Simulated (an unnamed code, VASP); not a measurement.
## KCrF3: VASP beside the unnamed code

Aim: how closely do two programs agree when they are given the same cell, functional and k mesh? The cell is taken from a series of runs on this material, whose earlier steps may have relaxed, scaled, displaced or heated it; both programs get it as it stands.

Method: plane waves, with VASP 6.6.1 beside it; r2SCANh with an exact-exchange share of 0.1, in unnamed-code development build.

In doubt: where a d or f shell is part filled, a hybrid can land on a higher state, so the values of those runs are not to be relied on.

### 1. The starting structure

It takes space group C2/m (No. 12, monoclinic). The conventional cell has a = 7.977 Å, b = 8.575 Å, c = 5.826 Å, α = 90.00°, β = 133.11°, γ = 90.00°. Cr has 6 F at 1.97 to 2.32 Å nearest. Nearest to Cr lie 6 F at 1.96 to 2.32 Å. K has 12 F at 2.80 to 3.24 Å nearest. Nearest to F lie 2 Cr at 2.01 to 2.02 Å and 4 K at 2.81 to 3.24 Å. Nearest to F lie 2 Cr at 1.97 to 2.32 Å and 4 K at 2.92 Å. Nearest to F lie 2 Cr at 1.96 to 2.32 Å and 4 K at 2.80 to 3.08 Å. Farther neighbours and most contacts between anions are not listed.

### 2. The unnamed code: single point, r2SCANh with an exact-exchange share of 0.1

The unnamed code runs on its PAW soft_1 files.

With cell and atoms fixed, the geometry can't cause a difference; cores, projectors, grids and the points listed under the comparison can.

File input.yaml:

```yaml
crystal:
  lattice:
    - [3.9882640563, -4.287735, 0.0]
    - [3.9882640563, 4.287735, 0.0]
    - [-3.9818678579, 0.0, 4.2534572266]
  atoms:
    - { symbol: Cr, position: [0.5, 0.5, 0.5], spin: 3.1 }
    - { symbol: Cr, position: [0.0, 0.0, 0.5], spin: 3.1 }
    - { symbol: K, position: [0.7462731287, 0.2537268713, 0.0] }
    - { symbol: K, position: [0.2537268713, 0.7462731287, 0.0] }
    - { symbol: F, position: [0.7173695135, 0.7173695135, 0.4340968992] }
    - { symbol: F, position: [0.2826304865, 0.2826304865, 0.5659031008] }
    - { symbol: F, position: [0.2705250644, 0.7294749356, 0.5] }
    - { symbol: F, position: [0.7294749356, 0.2705250644, 0.5] }
    - { symbol: F, position: [0.1986593093, 0.1986593093, 0.9580252546] }
    - { symbol: F, position: [0.8013406907, 0.8013406907, 0.0419747454] }
magnetization:
  spin_polarized: true
kpoints:
  mp_grid: { grid: [3, 3, 3] }
scf:
  lower_state_search: "off"
  occupations: { method: fermi_dirac, width: 0.02 }
hamiltonian:
  xc: r2scanh
  pseudopotentials: { kind: paw, paw: { folder: soft_1 } }
output:
  efg: { quadrupole_moments_barn: { Cr: -0.15, K: 0.0603 } }
  forces: false
```

Started as:

```console
> dft run input.yaml --threads 4 --pin off --max-ram 8192MiB --backend cpu --events-out ev --progress --plain --runs-dir out
```

Numbers of over 12 decimals in the logs are rounded to 6 here.

What it wrote:

```text
Engine: dft (development build), aarch64-unknown-linux-gnu
Pseudopotentials: kind: paw
Pseudopotential: Cr, paw, valence charge 14, recommended cutoff 500 eV (meta_gga), soft_1/Cr.paw
Pseudopotential: K, paw, valence charge 9, recommended cutoff 500 eV (meta_gga), soft_1/K.paw
Pseudopotential: F, paw, valence charge 7, recommended cutoff 500 eV (meta_gga), soft_1/F.paw
Functional definition: r2SCANh
  parameter a = 0.1
  parameter k0 = 0.174
  parameter k1 = 0.065
  parameter a1 = 4.9479
  exchange = (1 - a)*r2scan_x(k0 = k0, k1 = k1, a1 = a1) + a*exact_x
  correlation = r2scan_c
Crystal: 10 atoms, lattice volume = 145.474 Å³
Basis set: ecut = 500 eV, 3667 PW (Γ), exchange–correlation on 90×90×90 points (8 copies of the dense FFT grid, shifted against one another)
Bands: 58, of which v1, the nominal top of the filled ones, is band 44 counted from 1 (43 counted from 0)
Symmetry: 4 space group operations
Space group: C2/m (ITA 12), of the structure as read, at distance tolerance 5.3e-5 Å
Magnetic group: BNS 12.58 (UNI 65), of the structure as read, at distance tolerance 5.3e-5 Å
k-points: 10 of 27
Non-local potential: Cr, projectors of the file, l = 0: 3, l = 1: 2, l = 2: 3, l = 3: 1
Non-local potential: K, projectors of the file, l = 0: 3, l = 1: 2, l = 2: 2
Non-local potential: F, projectors of the file, l = 0: 2, l = 1: 2, l = 2: 1
PAW form: soft (Blöchl's): semilocal exchange-correlation on the pseudo side does not see the compensation charge
PAW frozen core: Cr, regenerated for the run's functional, and the local potential with it (the file was generated under x = pbe(κ = 0.804, μ = 0.219515), c = pbe(β = 0.066725))
PAW frozen core: K, regenerated for the run's functional, and the local potential with it (the file was generated under x = pbe(κ = 0.804, μ = 0.219515), c = pbe(β = 0.066725))
PAW frozen core: F, regenerated for the run's functional, and the local potential with it (the file was generated under x = pbe(κ = 0.804, μ = 0.219515), c = pbe(β = 0.066725))
PAW one-centre angular grid: Cr, 590 points (default); XC on 160 Gauss nodes
PAW one-centre angular grid: K, 302 points (default); XC on 160 Gauss nodes
PAW one-centre angular grid: F, 302 points (default); XC on 160 Gauss nodes
Initial density: superposition of atomic densities (chi_scale 0.1, normalization cell, long waves kept (reshape's long-wave potential 0.00 eV rms))
Starting moments: Σ|m| = 6.2 μB on 2 of 10 sites
Initial wavefunctions: pseudopotential atomic-orbital guess
Functional: x = r2scan, c = r2scan; τ floored in thin density (d = 2e-4 eV/Å³), warm-up for x = 0.9 r2scan + 0.1 exact, c = r2scan; τ floored in thin density (d = 2e-4 eV/Å³)
iter 1 solved again at ethr=5.38e-2 eV; its pass at ethr=1.00e-1 eV (dr2=4.74e1 eV) is discarded
SCF iter   1: F=—  HF=-14728.942206 eV  |F-HF|=—  |Δ(HF+E_count)|=         —  Δρ=1.38e-1 (↑1.38e-1 ↓8.00e-2)  dr2=4.75e1  dr2_τ=2.49e-1  dr2_m=4.45e0  M=8.000 μB ∫|m|=8.193 μB  β_m=1.00  ethr=5.38e-2  ⟨swp⟩=2.7  Hψ=6039  notcnv=0
preconditioner: auto → none  [insulator: Δε(μ)=0.259 eV  Ē_g=13.454 eV  σ=0.020 eV  W_gap=1.00  n_scr=42 (ndim 8)  ℏωp=25.4 eV  f_vac=0.006  D(μ)=0.02/eV (n_scr^D=0)]
iter 2 solved again at ethr=3.50e-3 eV; its pass at ethr=5.38e-2 eV (dr2=3.08e0 eV) is discarded
SCF iter   2: F=—  HF=-14719.185582 eV  |F-HF|=—  |Δ(HF+E_count)|=    9.76e0  Δρ=3.36e-2 (↑3.36e-2 ↓2.40e-2)  dr2=3.20e0  dr2_τ=1.66e-1  dr2_m=1.85e-1  M=8.000 μB ∫|m|=8.059 μB  β_m=1.00  ethr=3.50e-3  ⟨swp⟩=5.9  Hψ=5665  notcnv=0  defer=7
SCF iter   3: F=—  HF=-14719.445835 eV  |F-HF|=—  |Δ(HF+E_count)|=   2.60e-1  Δρ=1.53e-2 (↑1.53e-2 ↓1.31e-2)  dr2=7.30e-1  dr2_τ=1.09e-2  dr2_m=2.40e-2  M=8.000 μB ∫|m|=8.072 μB  β_m=1.00  ethr=3.50e-3  ⟨swp⟩=5.0  Hψ=2881  notcnv=0  defer=5
spin-set hold released at iteration 3 (the charge has settled, or the pull on large starting moments outlasts its swing): the magnetisation degrees of freedom join the quasi-Newton model from the next iteration; the mixer history was kept
SCF iter   4: F=—  HF=-14719.859309 eV  |F-HF|=—  |Δ(HF+E_count)|=   4.13e-1  Δρ=8.54e-3 (↑8.54e-3 ↓5.44e-3)  dr2=1.35e-1  dr2_τ=7.24e-3  dr2_m=1.09e-2  M=8.000 μB ∫|m|=8.085 μB  β_m=0.30  ethr=8.30e-4  ⟨swp⟩=5.9  Hψ=3604  notcnv=0  defer=13
SCF iter   5: F=—  HF=-14720.105419 eV  |F-HF|=—  |Δ(HF+E_count)|=   2.46e-1  Δρ=4.11e-3 (↑3.79e-3 ↓4.11e-3)  dr2=4.16e-2  dr2_τ=1.37e-3  dr2_m=5.12e-3  M=8.000 μB ∫|m|=8.084 μB  β_m=0.54  ethr=1.53e-4  ⟨swp⟩=4.5  Hψ=2910  notcnv=0  defer=6
SCF iter   6: F=—  HF=-14720.292763 eV  |F-HF|=—  |Δ(HF+E_count)|=   1.87e-1  Δρ=3.17e-3 (↑3.17e-3 ↓2.01e-3)  dr2=2.98e-2  dr2_τ=4.67e-4  dr2_m=2.12e-3  M=8.000 μB ∫|m|=8.083 μB  β_m=0.50  ethr=4.72e-5  ⟨swp⟩=6.0  Hψ=3801  notcnv=0  defer=6
[...]
SCF 3 converged in 5 iterations: F = -14718.502936 eV  dr2 = 4.89e-8
  greatest PAW one-centre occupation: 1.001 electrons in one spin orbital (limit 2), on the Cr atom at site 1 (counted from 0), in its partial waves of l = 1
hybrid outer 2: dexx = +2.267e-4 eV, Δε = 4.50e-2 eV (about 8.40e-3 eV left of the loop's levels)
Frozen-core exchange: fock
iter 1 solved again at ethr=3.48e-9 eV; its pass at ethr=1.00e-1 eV (dr2=3.06e-6 eV) is discarded
[...]
SCF iter   4: F=-14718.503203 eV  HF=-14718.503203 eV  |F-HF|=9.95e-9  |Δ(HF+E_count)|=   1.04e-8  Δρ=4.38e-6 (↑3.54e-6 ↓4.38e-6)  dr2=2.06e-8  dr2_τ=8.84e-10  dr2_m=1.53e-8  M=8.000 μB ∫|m|=8.081 μB  ethr=2.32e-11  ⟨swp⟩=3.5  Hψ=4754  notcnv=0
SCF 4 converged in 4 iterations: F = -14718.503203 eV  dr2 = 2.06e-8
hybrid outer 3: dexx = +8.088e-6 eV, Δε = 7.25e-3 eV (about 2.45e-3 eV left of the loop's levels)
Frozen-core exchange: fock
iter 1 solved again at ethr=2.19e-10 eV; its pass at ethr=1.00e-1 eV (dr2=1.92e-7 eV) is discarded
SCF iter   1: F=—  HF=-14718.503213 eV  |F-HF|=—  |Δ(HF+E_count)|=         —  Δρ=2.72e-5 (↑2.72e-5 ↓6.53e-6)  dr2=2.16e-7  dr2_τ=1.21e-8  dr2_m=3.31e-7  M=8.000 μB ∫|m|=8.081 μB  β_m=0.30  ethr=2.19e-10  ⟨swp⟩=7.5  Hψ=4852  notcnv=0
preconditioner: auto → none  [insulator: Δε(μ)=2.343 eV  Ē_g=14.043 eV  σ=0.020 eV  W_gap=1.00  n_scr=42 (ndim 8)  ℏωp=23.0 eV  f_vac=0.088  D(μ)=0.00/eV (n_scr^D=0)]
SCF iter   2: F=—  HF=-14718.503213 eV  |F-HF|=—  |Δ(HF+E_count)|=   1.11e-7  Δρ=1.98e-5 (↑1.98e-5 ↓5.89e-6)  dr2=9.49e-8  dr2_τ=8.09e-9  dr2_m=1.93e-7  M=8.000 μB ∫|m|=8.081 μB  β_m=0.65  ethr=2.19e-10  ⟨swp⟩=3.0  Hψ=2135  notcnv=0
SCF iter   3: F=-14718.503213 eV  HF=-14718.503213 eV  |F-HF|=4.43e-8  |Δ(HF+E_count)|=   1.95e-7  Δρ=4.87e-6 (↑4.87e-6 ↓2.29e-6)  dr2=4.65e-8  dr2_τ=6.48e-10  dr2_m=6.84e-9  M=8.000 μB ∫|m|=8.081 μB  ethr=1.08e-10  ⟨swp⟩=4.0  Hψ=2644  notcnv=0
SCF 5 converged in 3 iterations: F = -14718.503213 eV  dr2 = 4.65e-8
hybrid outer 4: dexx = +7.613e-7 eV, Δε = 1.46e-3 eV (about 1.73e-3 eV left of the loop's levels)
hybrid SCF converged: 4 outer / 19 inner (+14 warm-up), |dexx| = 7.61e-7 eV, tail = 3.37e-7 eV
Magnetization: 8.0000 μB (48.0000 up, 40.0000 down)
Absolute magnetization: 8.0806 μB (∫|ρ↑−ρ↓|)
Spin contamination: 0.0141 ħ² per cell (⟨S²⟩ above its minimum at these occupations)
Per-site moments (μB) at R_I (Å): [(3.118992, 0.811740), (3.109804, 0.809663), (0.00100081, 1.154611), (0.00100081, 1.154611), (0.024918, 0.829793), (0.024918, 0.829793), (0.035596, 0.811740), (0.035596, 0.811740), (0.036074, 0.809663), (0.036074, 0.809663)]
Free energy (F): -14718.503214 eV
Frozen-core exchange: fock
Harris-Foulkes:  -14718.503214 eV  (|F-HF|=4.43e-8)
Internal energy: -14718.503214 eV  (E = F + TS)
E sigma→0 (E₀):  -14718.503214 eV
Fermi energy:    8.177396 eV
--- Per-component energies (eV) ---
  E_band       = -1110.510524
  E_kinetic    = 2309.203034
  E_local      = -8529.025677  (includes V_loc(G=0)·N_el)
  E_nonlocal   = 651.174992
  E_hartree    = 3460.840635
  E_xc         = -860.460700
  E_vxc        = -1237.177460  (∫ρ·V_xc dr)
  E_exx        = -144.370181  (= α·E_x^exact, valence–valence)
  E_paw        = -5236.817668  (= ΣΔE_a)
  E_vpaw       = -1019.442080  (= ΣTr[D̂ρ^β])
  E_aug_tail   = 0.002135  (compensation charges beyond the density's cutoff)
  E_vtau       = 81.823383  (kinetic-family band-sum trace: ∫τ·v_τ [+ j·A + Jᵃ·Aᵃ] dr)
  E_ewald      = -6367.732567
  E_core_change = -1.317217  (= ΣΔE_core)
  E_smearing   = -0.000000  (= −TS)
  E_closure    = 0.000000  (closes the sum)
  Σ components = -14718.503214   (vs F -14718.503214, Δ=1.82e-12)
--- PAW observables at the nuclei: V_zz in 10²¹ V/m², potentials from the cell's mean, atoms counted from 1 ---
  atom   1  Cr V_zz =    -4.001433   η = 0.2491   by run symmetry: allowed   C_q = +14.5131 MHz
            electrostatic potential = -2855.839404 V   contact ρ = 77367.554613 e/Å³   contact ρ_s (e/Å³): all electrons -2.582082, valence +5.298236
  atom   2  Cr V_zz =    -3.716749   η = 0.1792   by run symmetry: allowed   C_q = +13.4806 MHz
            electrostatic potential = -2855.858429 V   contact ρ = 77367.794142 e/Å³   contact ρ_s (e/Å³): all electrons -2.512980, valence +5.356061
  atom   3  K  V_zz =    -0.472068   η = 0.4492   by run symmetry: allowed   C_q = -0.6883 MHz
            electrostatic potential = -2065.015803 V   contact ρ = 35080.995345 e/Å³   contact ρ_s (e/Å³): all electrons +0.002963, valence +0.003364
  atom   4  K  V_zz =    -0.472068   η = 0.4492   by run symmetry: allowed   C_q = -0.6883 MHz
            electrostatic potential = -2065.015803 V   contact ρ = 35080.995345 e/Å³   contact ρ_s (e/Å³): all electrons +0.002963, valence +0.003364
  atom   5  F  V_zz =    +8.339235   η = 0.0201   by run symmetry: allowed
            electrostatic potential = -736.949261 V   contact ρ = 3132.637146 e/Å³   contact ρ_s (e/Å³): all electrons +0.156626, valence +0.209656
  atom   6  F  V_zz =    +8.339235   η = 0.0201   by run symmetry: allowed
            electrostatic potential = -736.949261 V   contact ρ = 3132.637146 e/Å³   contact ρ_s (e/Å³): all electrons +0.156626, valence +0.209656
  atom   7  F  V_zz =    +6.469732   η = 0.0879   by run symmetry: allowed
            electrostatic potential = -737.446824 V   contact ρ = 3133.370183 e/Å³   contact ρ_s (e/Å³): all electrons +0.858074, valence +0.909268
  atom   8  F  V_zz =    +6.469732   η = 0.0879   by run symmetry: allowed
            electrostatic potential = -737.446824 V   contact ρ = 3133.370183 e/Å³   contact ρ_s (e/Å³): all electrons +0.858074, valence +0.909268
  atom   9  F  V_zz =    +6.536014   η = 0.1158   by run symmetry: allowed
            electrostatic potential = -737.484557 V   contact ρ = 3133.353075 e/Å³   contact ρ_s (e/Å³): all electrons +0.840583, valence +0.894043
  atom  10  F  V_zz =    +6.536014   η = 0.1158   by run symmetry: allowed
            electrostatic potential = -737.484557 V   contact ρ = 3133.353075 e/Å³   contact ρ_s (e/Å³): all electrons +0.840583, valence +0.894043
--- Band table (eV; the first three rows and the last of 20) ---
  k-point 0 ↑: bands = [... 40 lower, 4.7534, 4.7808, 5.1370, 5.8089, 5.8513, 5.8813, 6.3130, 6.6312, ... 1 higher]
  k-point 1 ↑: bands = [... 40 lower, 4.7575, 5.0747, 5.4677, 5.6502, 5.6788, 5.8550, 6.4722, 6.6507, ... 1 higher]
  k-point 2 ↑: bands = [... 40 lower, 4.9771, 5.0116, 5.3487, 5.6842, 5.7009, 5.7144, 6.5875, 6.7781, ... 1 higher]
  k-point 9 ↓: bands = [... 40 lower, 11.6513, 11.6833, 11.7443, 11.8215, 12.0343, 12.0671, 12.1929, 12.4832, ... 1 higher]
  guard bands above this table: 9 of the run's 58 bands. The solve was not asked for them (output.publish_guard_bands: true or output.eigenvalues: true publishes all)
fft plans: ranked — 5 lengths (probe disabled); 11 noted on the structural route
```

The job ended after 98 s (4 threads of Arm Neoverse V2, shared host; peak memory 2.4 GiB).

[end of part 1 of 2]

[Lines on the potential files, build, host, timing and source positions are cut from VASP's logs without a mark.]

[Logs are printed without paths, hosts, clocks, repeated set-up lines and the standing remarks that a program may print on its own settings, such as how far it seeks lower states.]

[Hosts, paths, dates, database ids (printed as entryN), source tags and the programs' standing remarks are cut or masked in the printed files.]

[VASP runs that did not converge can be left out without a line of their own.]
